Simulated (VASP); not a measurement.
# ScSi2 (P6/mmm) in VASP: a series of runs, part 2 of 2

VASP 6.6.1.

## 4. Single point, PBEsol

This run uses another cell than the first one, of 16.39 Å³/atom, 0.996 times its volume.

INCAR

```
  PREC = Accurate
  ENCUT = 520
  EDIFF = 1E-7
  ISMEAR = 0
  SIGMA = 0.1
  LREAL = F
  LASPH = T
  NELM = 100
  ALGO = Normal
  ISIF = 2
  LWAVE = F
  LCHARG = T
  GGA = PS
  LELF = T
  LVHAR = T
  NBANDS = 16
```

KPOINTS

```
Automatic mesh
0
Gamma
  6 6 6
```

POSCAR

```
ScSi2
1.0
    4.0104298709      0.0000000000      0.0000000000
   -2.0052149354      3.4731341483      0.0000000000
    0.0000000000      0.0000000000      3.5290858336
Sc Si
1 2
Direct
    0.0000000000      0.0000000000      0.0000000000
    0.3333333333      0.6666666667      0.5000000000
    0.6666666667      0.3333333333      0.5000000000
```

Potentials or basis: VASP PAW PBE potentials, release 64 (Sc_sv, Si).

The run is started by

```bash
$ cat potpaw_PBE.64/Sc_sv/POTCAR potpaw_PBE.64/Si/POTCAR > POTCAR
$ mpirun -np 1 vasp_std > vasp.out
```

OUTCAR:

```text
PREC = Accurate
   ENCUT = 520
   EDIFF = 1E-7
   ISMEAR = 0
   LREAL = F
   LASPH = T
   NELM = 100
   ISIF = 2
   GGA = PS

 ion  position               nearest neighbor table
   1  0.000  0.000  0.000-   2 2.91   3 2.91   2 2.91   3 2.91   2 2.91   2 2.91   3 2.91   3 2.91
                             3 2.91   3 2.91   2 2.91   2 2.91
   2  0.333  0.667  0.500-   3 2.32   3 2.32   3 2.32   1 2.91   1 2.91   1 2.91   1 2.91   1 2.91
                             1 2.91
   3  0.667  0.333  0.500-   2 2.32   2 2.32   2 2.32   1 2.91   1 2.91   1 2.91   1 2.91   1 2.91
                             1 2.91

  LATTYP: Found a hexagonal cell.
 ALAT       =     4.0104298709
 C/A-ratio  =     0.8799769469

  Lattice vectors:

 A1 = (   4.0104298709,   0.0000000000,   0.0000000000)
 A2 = (  -2.0052149354,   3.4731341483,   0.0000000000)
 A3 = (   0.0000000000,   0.0000000000,   3.5290858336)

Analysis of symmetry for initial positions (statically):
=====================================================================
 Subroutine PRICEL returns:
 Original cell was already a primitive cell.

 Routine SETGRP: Setting up the symmetry group for a
 hexagonal supercell.

 Subroutine GETGRP returns: Found 24 space group operations
 (whereof 24 operations were pure point group operations)
 out of a pool of 24 trial point group operations.

The static configuration has the point symmetry D_6h.

Analysis of symmetry for dynamics (positions and initial velocities):
=====================================================================
 Subroutine PRICEL returns:
 Original cell was already a primitive cell.

 Routine SETGRP: Setting up the symmetry group for a
 hexagonal supercell.

 Subroutine GETGRP returns: Found 24 space group operations
 (whereof 24 operations were pure point group operations)
 out of a pool of 24 trial point group operations.

The dynamic configuration has the point symmetry D_6h.

 Subroutine INISYM returns: Found 24 space group operations
 (whereof 24 operations are pure point group operations),
[... 114 lines left out ...]
   EFERMI_NEDOS =   21; number of points for ismear=-14 and -15
   IALGO  =     38    algorithm
   IMIX   =      4    mixing-type and parameters
     AMIX     =   0.40;   BMIX     =  1.00
     AMIX_MAG =   1.60;   BMIX_MAG =  1.00
  volume/ion in A,a.u.               =      16.39       110.57
  Fermi-wavevector in a.u.,A,eV,Ry     =   1.192526  2.253547 19.349088  1.422118
  Thomas-Fermi vector in A             =   2.328562
   LORBIT       =      0    0 simple, 1 ext, 2 COOP (PROOUT), +10 PAW based schemes
   GGA     = PS    functional components
   LHFCALC =     F    Hartree Fock is set to
   AEXX    =    0.0000 exact exchange contribution
   IVDW    =     0    specifies the selected vdW correction
   LEPSILON=     F    determine dielectric tensor
   LRPA    =     F    only Hartree local field effects (RPA)
 non-spin polarized calculation
 Gauss-broadening in eV      SIGMA  =   0.10
  energy-cutoff  :      520.00
  volume of cell :       49.16
 maximum number of plane-waves:      1344
 NGX is ok and might be reduce to    30
   NGX = 15   NGY = 15   NGZ = 13

 number of electron      18.9999999 magnetization

 Free energy of the ion-electron system (eV)
  ---------------------------------------------------
  ext. energy  EPLUGINS =         0.00000000
  ---------------------------------------------------
  free energy    TOTEN  =       -19.45281415 eV

  energy without entropy =      -19.43933672  energy(sigma->0) =      -19.44607544

 E-fermi :   8.2237     XC(G=0): -11.0049

 val. band max:        8.1814139099   @ k =   0.1667   0.0000   0.1667
 cond. band min:       8.2468724109   @ k =   0.1667   0.1667   0.3333
 fundamental gap:      0.0654585010
 Fermi energy:         8.2237245306

 k-point     1 :       0.0000    0.0000    0.0000
  band No.  band energies     occupation
      1     -41.2713      2.00000
      2     -20.0392      2.00000
      3     -20.0392      2.00000
      4     -19.9600      2.00000
      5      -4.6076      2.00000
      6       4.3349      2.00000
[... 433 lines left out ...]
      3     -20.0615      2.00000
      4     -20.0340      2.00000
      5      -2.3429      2.00000
      6       1.4637      2.00000
[... 8 lines left out ...]
     15      11.8496      0.00000
     16      12.6282      0.00000

 [... further k-points ...]
[... 5 lines left out ...]
  --------------------------------------------------------------------------------------
  -------------------------------------------------------------------------------------
  Total       -0.0131870     -0.0131870      0.0711232     -0.0000000      0.0000000     -0.0000000
  in kB       -0.4298167     -0.4298167      2.3181791     -0.0000000      0.0000000     -0.0000000
  external PRESSURE =       0.4861819 kB  Pullay stress =       0.0000000 kB

 VOLUME and BASIS-vectors are now :
 -----------------------------------------------------------------------------
  energy-cutoff  :      520.00
  volume of cell :       49.16
      direct lattice vectors                 reciprocal lattice vectors
     4.010429871  0.000000000  0.000000000     0.249349828  0.143962191  0.000000000
    -2.005214935  3.473134148  0.000000000     0.000000000  0.287924381  0.000000000
     0.000000000  0.000000000  3.529085834     0.000000000  0.000000000  0.283359501

 POSITION                                       TOTAL-FORCE (eV/Angst)
 -----------------------------------------------------------------------------------
      0.00000      0.00000      0.00000         0.000000      0.000000     -0.000000
     -0.00000      2.31542      1.76454        -0.000000      0.000000     -0.000000
      2.00521      1.15771      1.76454         0.000000     -0.000000      0.000000
 -----------------------------------------------------------------------------------
    total drift:                                0.000000     -0.000000      0.000000

  FREE ENERGIE OF THE ION-ELECTRON SYSTEM (eV)
  ---------------------------------------------------
  free  energy   TOTEN  =       -19.4528141527 eV

  energy  without entropy=      -19.4393367243  energy(sigma->0) =      -19.44607544
```

Run time: 11 s. Hardware: 1 thread of Intel Xeon 6975P-C (Granite Rapids), shared host; peak memory 0.17 GiB.

Results:

```
Free energy            : -19.4528 eV
Pressure               : 0.0 GPa
Band gap on the k mesh : none (metal or under the smearing width)
```

Stress tensor (GPa, compression positive):
```
-0.04  0.00  0.00
 0.00 -0.04  0.00
 0.00  0.00  0.23
```

Caveat: the PAW data sets were made with another functional, which shifts forces and pressure a little.

## 5. Relaxation of cell and atoms, PBEsol

This run uses another cell than the first one, of 14.97 Å³/atom, 0.910 times its volume.

INCAR

```
SYSTEM = ScSi2
ALGO = Normal
EDIFF = 1E-6
EDIFFG = -0.05
ENCUT = 600
GGA = PS
IBRION = 2
ISIF = 3
ISMEAR = 0
LASPH = .TRUE.
LCHARG = .FALSE.
LREAL = .FALSE.
LWAVE = .FALSE.
NELM = 100
NSW = 100
PREC = Accurate
SIGMA = 0.1
```

KPOINTS

```
k-points
0
G
  6 6 6
  0 0 0
```

POSCAR

```
ScSi2
1.0
    3.6600000000      0.0000000000      0.0000000000
   -1.8300000000      3.1696529779      0.0000000000
    0.0000000000      0.0000000000      3.8700000000
Sc Si
1 2
Direct
    0.0000000000      0.0000000000      0.0000000000
    0.3333333333      0.6666666667      0.5000000000
    0.6666666667      0.3333333333      0.5000000000
```

The run is started by

```bash
$ cat potpaw_PBE.64/Sc_sv/POTCAR potpaw_PBE.64/Si/POTCAR > POTCAR
$ mpirun -np 1 vasp_std > vasp.out
```

Run time: 72 s. Hardware: 1 thread of Intel Xeon 6975P-C (Granite Rapids), shared host; peak memory 0.18 GiB.

It converged, with:

```
Free energy                            : -19.4523 eV
Relaxed volume                         : 16.39 Å³/atom
Relaxed cell                           : a = 4.009 Å, b = 4.009 Å, c = 3.533 Å, α = 90.00°, β = 90.00°, γ = 120.00°
Space group after relaxing (to 0.05 Å) : P6/mmm (No. 191)
Energy gained by relaxing              : 248.7 meV/atom
Ionic steps                            : 12
Pressure after relaxing                : 0.1 GPa
Band gap on the k mesh                 : none (metal or under the smearing width)
```

Stress tensor (GPa, compression positive):
```
0.03 0.00 0.00
0.00 0.03 0.00
0.00 0.00 0.17
```

The path:
```csv
step,energy change (eV),largest force (eV/Å),pressure (GPa),volume (Å³)
1,0.0000,0.0000,21.94,44.90
2,-0.3062,0.0000,-12.36,59.11
3,-0.6554,0.0000,-3.12,52.07
4,-0.6557,0.0000,-2.79,51.92
5,-0.7184,0.0000,-0.98,50.39
6,-0.7338,0.0000,0.43,49.47
7,-0.7301,0.0000,3.24,47.60
8,-0.7401,0.0000,1.57,48.73
9,-0.7403,0.0000,1.93,48.49
10,-0.7420,0.0000,-0.99,49.45
11,-0.7458,0.0000,0.31,49.01
12,-0.7462,0.0000,0.08,49.17
```

Final structure:
```
Sc Si
1.0
     4.00878    0.00000    0.00000
    -2.00439    3.47171    0.00000
     0.00000    0.00000    3.53318
Sc Si
1 2
Direct
  0.00000 0.00000 0.00000
  0.33333 0.66667 0.50000
  0.66667 0.33333 0.50000
```

Levels at points of the mesh, in eV from the Fermi level:
```tsv
k point	band 8	band 9	band 10	band 11	band 12	band 13
(0.00, 0.00, 0.00)	-1.48	-1.35	-1.33	0.49	0.49	1.71
(0.50, 0.00, 0.00)	-2.99	-1.60	1.20	1.53	1.79	1.88
(0.00, 0.00, 0.50)	-2.53	-1.59	-1.59	0.05	0.05	0.50
(0.50, 0.00, 0.50)	-4.31	-3.81	-0.48	2.04	2.23	3.18
```

Caveat: the PAW data sets were made with another functional, which shifts forces and pressure a little; the relaxation stopped at a loose force limit of 0.05 eV/Å, so its end isn't a converged minimum.

## 6. Overview

```tsv
task	cell	k mesh	cutoff (eV)	gap on the mesh (eV)	pressure (GPa)	relaxed volume (Å³/atom)
single point	P6/mmm, 16.44 Å³/atom	12 × 12 × 12	520	none	0.2	-
relaxation of cell and atoms	relaxed	12 × 12 × 12	600	none	0.0	16.48
single point	P6/mmm, 16.39 Å³/atom	6 × 6 × 6	520	none	0.0	-
relaxation of cell and atoms	relaxed	6 × 6 × 6	600	none	0.1	16.39
```

Alike in all rows: level PBEsol; potentials or basis VASP PAW PBE potentials, release 64 (Sc_sv, Si); no spin polarisation; smearing gaussian 0.1 eV.

Caveats: the PAW data sets were made with another functional, which shifts forces and pressure a little; the relaxation stopped at a loose force limit of 0.05 eV/Å, so its end isn't a converged minimum (some runs).

Absolute energies hang on the potentials; compare differences alone.
